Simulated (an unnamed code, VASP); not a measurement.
# Cross-check of BeTe between VASP and the unnamed code

Wanted: the spread between two codes on one cell, functional and k mesh. The cell comes out of the VASP series on this material, whose earlier steps may have relaxed, scaled or displaced it; both programs get it as it stands.

Program: the unnamed code. Level of theory: plane waves, with VASP 6.6.1 beside it; relaxation of cell and atoms at r2SCAN with rVV10 and relaxation of cell and atoms at HSE06. Results are calculated unless marked as measured.

### Step 1. The starting structure

It takes space group F-43m (No. 216, cubic). The conventional cell has a = 5.648 Å, b = 5.648 Å, c = 5.648 Å, α = 90.00°, β = 90.00°, γ = 90.00°. Te has 4 Be at 2.45 Å nearest. Be has 4 Te at 2.45 Å nearest. Farther neighbours and most contacts between anions are not listed.

### Step 2. The unnamed code: relaxation of cell and atoms, r2SCAN with rVV10

The unnamed code runs on its default PAW (the set named soft_2) files.

The relaxed volume is the usual yardstick between codes: its relative difference is about their pressure difference at one cell divided by the bulk modulus.

input.yaml

```yaml
crystal:
  lattice:
    - [0.0, 2.8239987559, 2.8239987559]
    - [2.8239987559, 0.0, 2.8239987559]
    - [2.8239987559, 2.8239987559, 0.0]
  atoms:
    - { symbol: Te, position: [0.25, 0.25, 0.25] }
    - { symbol: Be, position: [0.0, 0.0, 0.0] }
hamiltonian:
  xc: r2scan
  pseudopotentials: { kind: paw }
  dispersion: rvv10
kpoints:
  mp_grid: { grid: [6, 6, 6] }
scf:
  occupations: { method: gaussian, width: 0.03 }
relax:
  f_tol: 0.01
  max_steps: 60
  cell: { stress_tol: 0.05 }
output:
  forces: true
  stress: true
```

Started as:

```sh
$ dft run input.yaml --threads 4 --pin off --max-ram 9216MiB --backend cpu --events-out ev --progress --plain --runs-dir out
```

Numbers of over 12 decimals in the logs are rounded to 6 here.

The log of the run:

```text
Engine: dft, x86_64-unknown-linux-gnu
Pseudopotentials: kind: paw
Pseudopotential: Te, paw, valence charge 16, recommended cutoff 500 eV (meta_gga), Te.paw
Pseudopotential: Be, paw, valence charge 2, recommended cutoff 500 eV (meta_gga), Be.paw
Functional definition: r2SCAN+rVV10
  parameter k0 = 0.174
  parameter k1 = 0.065
  parameter a1 = 4.9479
  exchange = r2scan_x(k0 = k0, k1 = k1, a1 = a1)
  correlation = r2scan_c + rvv10(11.95, 0.0093)
Crystal: 2 atoms, lattice volume = 45.043 Å³
Basis set: ecut = 500 eV, 1139 PW (Γ), exchange–correlation on 144×144×144 points (64 copies of the dense FFT grid, shifted against one another)
Bands: 13, of which v1, the nominal top of the filled ones, is band 9 counted from 1 (8 counted from 0)
Symmetry: 24 space group operations
Space group: F-43m (ITA 216), of the structure as read, at distance tolerance 3.6e-5 Å
k-points: 16 of 216 (time reversal used)
Non-local potential: Te, projectors of the file, l = 0: 2, l = 1: 2, l = 2: 2, l = 3: 2
Non-local potential: Be, projectors of the file, l = 0: 2, l = 1: 2, l = 2: 1
PAW form: soft (Blöchl's): semilocal exchange-correlation on the pseudo side does not see the compensation charge
rVV10 density: all electrons in the spheres
PAW frozen core: Te, regenerated for the run's functional (the file was generated under x = pbe(κ = 0.804, μ = 0.219515), c = pbe(β = 0.066725))
PAW frozen core: Be, regenerated for the run's functional (the file was generated under x = pbe(κ = 0.804, μ = 0.219515), c = pbe(β = 0.066725))
PAW one-centre angular grid: Te, 590 points (default); XC on 160 Gauss nodes
PAW one-centre angular grid: Be, 302 points (default); XC on 255 of its mesh's 2635 points in the sphere
Initial density: superposition of atomic densities (neutral atoms: chi_scale 0, normalization atom), corrected by the library's trained network
Initial wavefunctions: pseudopotential atomic-orbital guess
Functional: x = r2scan, c = r2scan + rvv10(b = 11.95, C = 0.0093); τ floored in thin density (d = 2e-4 eV/Å³)
SCF iter   1: F=—  HF=-7086.942227 eV  |F-HF|=—  |Δ(HF+E_count)|=         —  Δρ=3.72e-3  dr2=9.95e-3  dr2_τ=1.65e-2  ethr=1.77e-3  ⟨swp⟩=6.4  Hψ=1328  notcnv=0
preconditioner: auto → none  [insulator: Δε(μ)=2.250 eV  Ē_g=10.938 eV  σ=0.030 eV  W_gap=1.00  n_scr=14 (ndim 8)  ℏωp=15.6 eV  f_vac=0.010  D(μ)=0.00/eV (n_scr^D=0)  ε∞_Penn≈3.0]
SCF iter   2: F=—  HF=-7086.974288 eV  |F-HF|=—  |Δ(HF+E_count)|=   3.21e-2  Δρ=1.73e-3  dr2=1.13e-3  dr2_τ=3.36e-5  ethr=5.53e-5  ⟨swp⟩=2.9  Hψ=496  notcnv=0
SCF iter   3: F=—  HF=-7086.974757 eV  |F-HF|=—  |Δ(HF+E_count)|=   4.70e-4  Δρ=5.30e-4  dr2=7.69e-5  dr2_τ=2.63e-6  ethr=6.26e-6  ⟨swp⟩=2.5  Hψ=408  notcnv=0
SCF iter   4: F=—  HF=-7086.974791 eV  |F-HF|=—  |Δ(HF+E_count)|=   3.33e-5  Δρ=1.43e-4  dr2=5.25e-6  dr2_τ=1.23e-7  ethr=4.27e-7  ⟨swp⟩=2.0  Hψ=272  notcnv=0
SCF iter   5: F=—  HF=-7086.974793 eV  |F-HF|=—  |Δ(HF+E_count)|=   2.70e-6  Δρ=2.53e-5  dr2=1.60e-7  dr2_τ=3.21e-9  ethr=2.92e-8  ⟨swp⟩=2.1  Hψ=256  notcnv=0
SCF iter   6: F=-7086.974794 eV  HF=-7086.974794 eV  |F-HF|=9.12e-9  |Δ(HF+E_count)|=   3.02e-7  Δρ=4.04e-6  dr2=5.65e-9  dr2_τ=8.11e-11  ethr=5.56e-10  ⟨swp⟩=4.9  Hψ=666  notcnv=0
SCF 1 converged in 6 iterations: F = -7086.974794 eV  dr2 = 5.65e-9
  greatest PAW one-centre occupation: 0.997 electrons in one spin orbital (limit 2), on the Te atom at site 0 (counted from 0), in its partial waves of l = 2
relax step   1: F+E_penalty+E_count = -7086.97479377 eV  Δ(F+E_penalty+E_count) = +0.000e0 eV  max|allowed force component| = 1.295e-16 eV/Å  Δτ_max = 0.0000 Å  P = -0.318 GPa  Ω = 45.043 Å³  (6 SCF iters, dr2 threshold 1.00e-7 eV, accepted)
[...]
relax step   2: F+E_penalty+E_count = -7086.97500906 eV  Δ(F+E_penalty+E_count) = -2.153e-4 eV  max|allowed force component| = 7.401e-17 eV/Å  Δτ_max = 0.0000 Å  P = +0.148 GPa  Ω = 44.699 Å³  energy of the carried Pulay correction = +2.906e-5 eV  (4 SCF iters, dr2 threshold 2.00e-7 eV, accepted)
[...]
relax step   3: F+E_penalty+E_count = -7086.97504920 eV  Δ(F+E_penalty+E_count) = -4.014e-5 eV  max|allowed force component| = 5.262e-17 eV/Å  Δτ_max = 0.0000 Å  P = -0.002 GPa  Ω = 44.807 Å³  energy of the carried Pulay correction = +1.986e-5 eV  (3 SCF iters, dr2 threshold 5.47e-8 eV, accepted)
[...]
relax step   4: F+E_penalty+E_count = -7086.97503276 eV  Δ(F+E_penalty+E_count) = +1.645e-5 eV  max|allowed force component| = 5.956e-17 eV/Å  Δτ_max = 0.0000 Å  P = -0.002 GPa  Ω = 44.807 Å³  stress off target by 1.88e-3 GPa  SCF on the basis re-selected at this cell (its energy is not comparable with the rows above)  (4 SCF iters)
basis re-selected at this cell: Δ(F+E_penalty+E_count) = +1.645e-5 eV, ΔP = -0.000 GPa vs the last step (what re-selecting the basis moved, of the pressure what is left beyond the Pulay correction that the steps carried, after the strain that the cell walked since its last selection, with what the two solves' SCF thresholds leave and, on support functions, any second-order correction that the steps lacked; it is no m [...]
SCF converged after 4 iterations
Free energy (F): -7086.975033 eV
Harris-Foulkes:  -7086.975033 eV  (|F-HF|=1.82e-11)
Internal energy: -7086.975033 eV  (E = F + TS)
E sigma→0 (E₀):  -7086.975033 eV
Fermi energy:    8.344073 eV
--- Per-component energies (eV) ---
  E_band       = -281.047940
  E_kinetic    = 199.380850
  E_local      = -1371.848104  (includes V_loc(G=0)·N_el)
  E_nonlocal   = -305.540353
  E_hartree    = 858.178271
  E_xc         = -131.431447
  E_vxc        = -132.655630  (∫ρ·V_xc dr)
  E_paw        = -4748.201055  (= ΣΔE_a)
  E_vpaw       = -394.296855  (= ΣTr[D̂ρ^β])
  E_aug_tail   = 0.000017  (compensation charges beyond the density's cutoff)
  E_vtau       = 7.555529  (kinetic-family band-sum trace: ∫τ·v_τ [+ j·A + Jᵃ·Aᵃ] dr)
  E_ewald      = -1587.786042
  E_core_change = 0.272828  (= ΣΔE_core)
  E_smearing   = -0.000000  (= −TS)
  E_closure    = 0.000000  (closes the sum)
  Σ components = -7086.975033   (vs F -7086.975033, Δ=0.00e0)
--- Forces (eV/Å), atoms counted from 1 ---
  atom   1  Te     0.00000000    -0.00000000    -0.00000000
  atom   2  Be     0.00000000    -0.00000000    -0.00000000
  max |Σ_I F_I| component: 1.40e-16 eV/Å
--- Stress (GPa, compression-positive) ---
       -0.001883      -0.000000      -0.000000
       -0.000000      -0.001883      -0.000000
       -0.000000      -0.000000      -0.001883
  P = ⅓ Tr σ = -0.0019 GPa (-0.019 kbar)
--- Relaxed structure (3 steps of the walk, 3 accepted, 1 SCFs on fresh bases) ---
  F+E_penalty+E_count = -7086.97503276 eV   max|allowed force component| = 5.956e-17 eV/Å   (the final SCF, on the basis selected at the relaxed cell)
  cell:  # Å, volume = 44.8074 Å³
    - [0, 2.819074, 2.819074]
    - [2.819074, 0, 2.819074]
    - [2.819074, 2.819074, 0]
  atoms:
    - { symbol: Te, position: [0.25, 0.25, 0.25] }
    - { symbol: Be, position: [0, 0, 0] }
```

Wall time 8.1 s (4 threads of Intel Xeon Platinum 8375C at 2.90GHz (Ice Lake), shared host); peak memory 0.61 GiB; 27 s of CPU time.

### Step 3. VASP: relaxation of cell and atoms, r2SCAN with rVV10

The same cell, functional, mesh and smearing now go to VASP, with its own data sets and cutoff.

Lines of VASP's logs that name or quote its potential files are left out.

INCAR

```
SYSTEM = BeTe
PREC = Accurate
ENCUT = 450
EDIFF = 1E-06
NELM = 100
ISMEAR = 0
SIGMA = 0.03
LREAL = .FALSE.
ALGO = Normal
METAGGA = R2SCAN
LUSE_VDW = .TRUE.
IVDW_NL = 2
BPARAM = 11.95
CPARAM = 0.0093
LASPH = .TRUE.
NBANDS = 10
LORBIT = 11
LWAVE = .FALSE.
LCHARG = .FALSE.
KPAR = 2
IBRION = 2
NSW = 50
ISIF = 3
EDIFFG = -0.004
```

POSCAR

```
BeTe
1.0
    0.0000000000      2.8239987559      2.8239987559
    2.8239987559      0.0000000000      2.8239987559
    2.8239987559      2.8239987559      0.0000000000
Te Be
1 1
Direct
    0.2500000000      0.2500000000      0.2500000000
    0.0000000000      0.0000000000      0.0000000000
```

KPOINTS

```
Automatic mesh
0
Gamma
6 6 6
0 0 0
```

PAW data sets: Te and Be (PBE family, release 64).

Started as:

```sh
$ mpirun -np 2 vasp_std
```

The log of the run:

```text
[banner, memory and clock lines left out]
running    2 mpi-ranks, on    1 nodes
 distrk:  each k-point on    1 cores,    2 groups
 distr:  one band on    1 cores,    1 groups

 POSCAR found type information on POSCAR TeBe
 POSCAR found :  2 types and       2 ions
|                                                                             |
|               ----> ADVICE to this user running VASP <----                  |
|                                                                             |
|     You have switched on vdW-DFT.                                           |
|     This routine was written and supplied by Jiri Klimes. We recommend      |
|     that you carefully read and cite the following publications:            |
|       J. Klimes, D.R. Bowler, A. Michelides                                 |
|          J. Phys.: Cond Matt. 22 022201 (2010)                              |
|       J. Klimes, D.R. Bowler, A. Michelides                                 |
|          Phys. Rev. B. 83, 195131 (2011)                                    |
|     and references therein.                                                 |
|                                                                             |

|                                                                             |
|               ----> ADVICE to this user running VASP <----                  |
|                                                                             |
|     You enforced a specific xc type in the INCAR file but a different       |
|     [... a line on the potential file left out ...]
|     I HOPE YOU KNOW WHAT YOU ARE DOING!                                     |
|                                                                             |

 LDA part: xc-table for (None), standard interpolation
 POSCAR, INCAR and KPOINTS ok, starting setup
 FFT: planning ... GRIDC
 FFT: planning ... GRID_SOFT
 FFT: planning ... GRID
 WAVECAR not read
 entering main loop
       N       E                     dE             d eps       ncg     rms          rms(c)
Total rVV10 correction in eV:      0.1575884    11.4277893
Total rVV10 correction in eV:      0.1575884    11.4277893
DAV:   1    -0.619021180753E+01   -0.61902E+01   -0.33003E+03   320   0.594E+02
DAV:   2    -0.307251425766E+02   -0.24535E+02   -0.23778E+02   442   0.903E+01
DAV:   3    -0.315982029849E+02   -0.87306E+00   -0.87232E+00   394   0.190E+01
DAV:   4    -0.316064082364E+02   -0.82053E-02   -0.82047E-02   404   0.217E+00
DAV:   5    -0.316065447364E+02   -0.13650E-03   -0.13650E-03   410   0.238E-01    0.461E+00
Total rVV10 correction in eV:      0.1631807    11.4277893
Total rVV10 correction in eV:      0.1631807    11.4277893
DAV:   6    -0.304996611206E+02    0.11069E+01   -0.17559E-01   334   0.287E+00    0.330E+00
Total rVV10 correction in eV:      0.1781859    11.4277893
Total rVV10 correction in eV:      0.1781859    11.4277893
DAV:   7    -0.305000803660E+02   -0.41925E-03   -0.14741E-01   378   0.222E+00    0.381E-01
Total rVV10 correction in eV:      0.1771562    11.4277893
Total rVV10 correction in eV:      0.1771562    11.4277893
DAV:   8    -0.304983788012E+02    0.17016E-02   -0.79859E-03   372   0.455E-01    0.394E-01
Total rVV10 correction in eV:      0.1785257    11.4277893
Total rVV10 correction in eV:      0.1785257    11.4277893
DAV:   9    -0.304989100109E+02   -0.53121E-03   -0.87298E-04   356   0.217E-01    0.159E-01
Total rVV10 correction in eV:      0.1790299    11.4277893
Total rVV10 correction in eV:      0.1790299    11.4277893
DAV:  10    -0.304989676038E+02   -0.57593E-04   -0.13297E-04   410   0.723E-02    0.354E-02
Total rVV10 correction in eV:      0.1791901    11.4277893
Total rVV10 correction in eV:      0.1791901    11.4277893
DAV:  11    -0.304989711711E+02   -0.35673E-05   -0.12204E-05   378   0.292E-02    0.207E-02
Total rVV10 correction in eV:      0.1791709    11.4277893
Total rVV10 correction in eV:      0.1791709    11.4277893
DAV:  12    -0.304989718993E+02   -0.72822E-06   -0.38883E-07   302   0.478E-03
Total rVV10 correction in eV:      0.1791761    11.4277893
Total rVV10 correction in eV:      0.1791761    11.4277893
Total rVV10 correction in eV:      0.1791760    11.4277893
Total rVV10 correction in eV:      0.1791760    11.4277893
   1 F= -.30498972E+02 E0= -.30498972E+02  d E =-.304990E+02
 curvature:   0.00 expect dE= 0.000E+00 dE for cont linesearch  0.000E+00
 trial: gam= 0.00000 g(F)=  0.153E-47 g(S)=  0.533E-06 ort = 0.000E+00 (trialstep = 0.100E+01)
 search vector abs. value=  0.533E-06
 reached required accuracy - stopping structural energy minimisation
```

From OUTCAR (step 3):

```text
ion  position               nearest neighbor table
   1  0.250  0.250  0.250-   2 2.45   2 2.45   2 2.45   2 2.45
   2  0.000  0.000  0.000-   1 2.45   1 2.45   1 2.45   1 2.45

  LATTYP: Found a face centered cubic cell.
 ALAT       =     5.6479975118

 Subroutine GETGRP returns: Found 24 space group operations
 (whereof 24 operations were pure point group operations)

The static configuration has the point symmetry T_d .

 Found     16 irreducible k-points:

   k-points           NKPTS =     16   k-points in BZ     NKDIM =     16   number of bands    NBANDS=     10

   dimension x,y,z NGX =    28 NGY =   28 NGZ =   28
   dimension x,y,z NGXF=    56 NGYF=   56 NGZF=   56

   ENCUT  =  450.0 eV  33.07 Ry    5.75 a.u.   6.91  6.91  6.91*2*pi/ulx,y,z

   NELECT =       8.0000    total number of electrons

 k-points in reciprocal lattice and weights: Automatic mesh
   0.00000000  0.00000000  0.00000000       0.005
   0.16666667  0.00000000  0.00000000       0.037
   0.33333333  0.00000000  0.00000000       0.037
   0.50000000  0.00000000  0.00000000       0.019
   0.16666667  0.16666667  0.00000000       0.028
   0.33333333  0.16666667  0.00000000       0.111
   0.50000000  0.16666667  0.00000000       0.111
  -0.33333333  0.16666667  0.00000000       0.111
  -0.16666667  0.16666667  0.00000000       0.056
[...]
-0.33333333  0.33333333  0.16666667       0.111
  -0.33333333  0.50000000  0.16666667       0.056

 average (electrostatic) potential at core
       1 -93.7573       2 -35.6772

 E-fermi :   5.0370

 k-point     1 :       0.0000    0.0000    0.0000
  band No.  band energies     occupation
      1      -7.8932      2.00000
      2       4.8441      2.00000
      3       4.8441      2.00000
      4       4.8441      2.00000
      5       8.8530      0.00000
      6       8.8530      0.00000
      7       8.8530      0.00000
      8       9.2494      0.00000
      9      13.7899      0.00000
    ...

 k-point     2 :       0.1667    0.0000    0.0000
  band No.  band energies     occupation
      1      -7.6197      2.00000
      2       2.8214      2.00000
      3       4.4613      2.00000
      4       4.4613      2.00000
      5       8.7622      0.00000
      6       9.4128      0.00000
      7       9.4128      0.00000
      8      11.1809      0.00000
      9      14.4217      0.00000
    ...

 k-point     3 :       0.3333    0.0000    0.0000
  band No.  band energies     occupation
      1      -6.9338      2.00000
      2       0.2561      2.00000
      3       3.9049      2.00000
      4       3.9049      2.00000
      5       8.4617      0.00000
      6       9.8785      0.00000
      7       9.8785      0.00000
      8      13.2288      0.00000
      9      14.8592      0.00000
    ...

  Total        0.0027133      0.0027133      0.0027133     -0.0000000      0.0000000      0.0000000
  in kB        0.0965115      0.0965115      0.0965115     -0.0000000      0.0000000      0.0000000
  external PRESSURE =       0.0965115 kB  Pullay stress =       0.0000000 kB

  energy-cutoff  :      450.00
  volume of cell :       45.04
      direct lattice vectors                 reciprocal lattice vectors
     0.000000000  2.823998756  2.823998756    -0.177053902  0.177053902  0.177053902
     2.823998756  0.000000000  2.823998756     0.177053902 -0.177053902  0.177053902
     2.823998756  2.823998756  0.000000000     0.177053902  0.177053902 -0.177053902

 POSITION                                       TOTAL-FORCE (eV/Angst)
 -----------------------------------------------------------------------------------
      1.41200      1.41200      1.41200        -0.000000      0.000000     -0.000000
      0.00000      0.00000      0.00000         0.000000     -0.000000      0.000000
 -----------------------------------------------------------------------------------
    total drift:                                0.000000      0.000000      0.000000

  FREE ENERGIE OF THE ION-ELECTRON SYSTEM (eV)
  ---------------------------------------------------
  free  energy   TOTEN  =       -30.4989718993 eV

  energy  without entropy=      -30.4989718993  energy(sigma->0) =      -30.49897190

 reached required accuracy - stopping structural energy minimisation

 total charge
# of ion       s       p       d       tot
------------------------------------------
    1        1.335   2.188   0.033   3.556
    2        0.364   0.547   0.000   0.911
--------------------------------------------------
tot          1.699   2.734   0.033   4.466

[... 3 further parts left out ...]
```

The run keeps the 24 symmetry operations of its start, so it cannot find a distortion of lower symmetry.

### Step 4. Side by side

Known differences besides the PAW data sets themselves: VASP keeps PBE cores, the unnamed code makes them for the functional; both relaxations stop at a tolerance, which leaves soft axes loose, and VASP keeps its plane-wave basis; the data sets hold 18 valence electrons in the unnamed code (default PAW (the set named soft_2) files) and 8 in VASP; the cutoff is 500 eV in the unnamed code and 450 eV in VASP; the unnamed code adds a Pulay correction to the stress that steers its cell, VASP none. Total energies have different zeros and are not compared.

Compared:

```
                                         quantity  unnamed  VASP  difference
                                      volume (Å³)   44.81  45.04     -0.52 %
edge a after relaxation, in the typed setting (Å)   3.987  3.994     -0.17 %
```

The walks stopped with 0.00 GPa left in the unnamed code and 0.01 GPa in VASP; each walk ends within a tolerance, so the volume difference is uncertain by about these residues over the bulk modulus, most in soft cells.

[end of part 1 of 2]

[Lines on the potential files, build, host, timing and source positions are cut from VASP's logs without a mark.]

[Logs are printed without paths, hosts, clocks, repeated set-up lines and the standing remarks that a program may print on its own settings, such as how far it seeks lower states.]

[Hosts, paths, dates, database ids (printed as entryN), source tags and the programs' standing remarks are cut or masked in the printed files.]
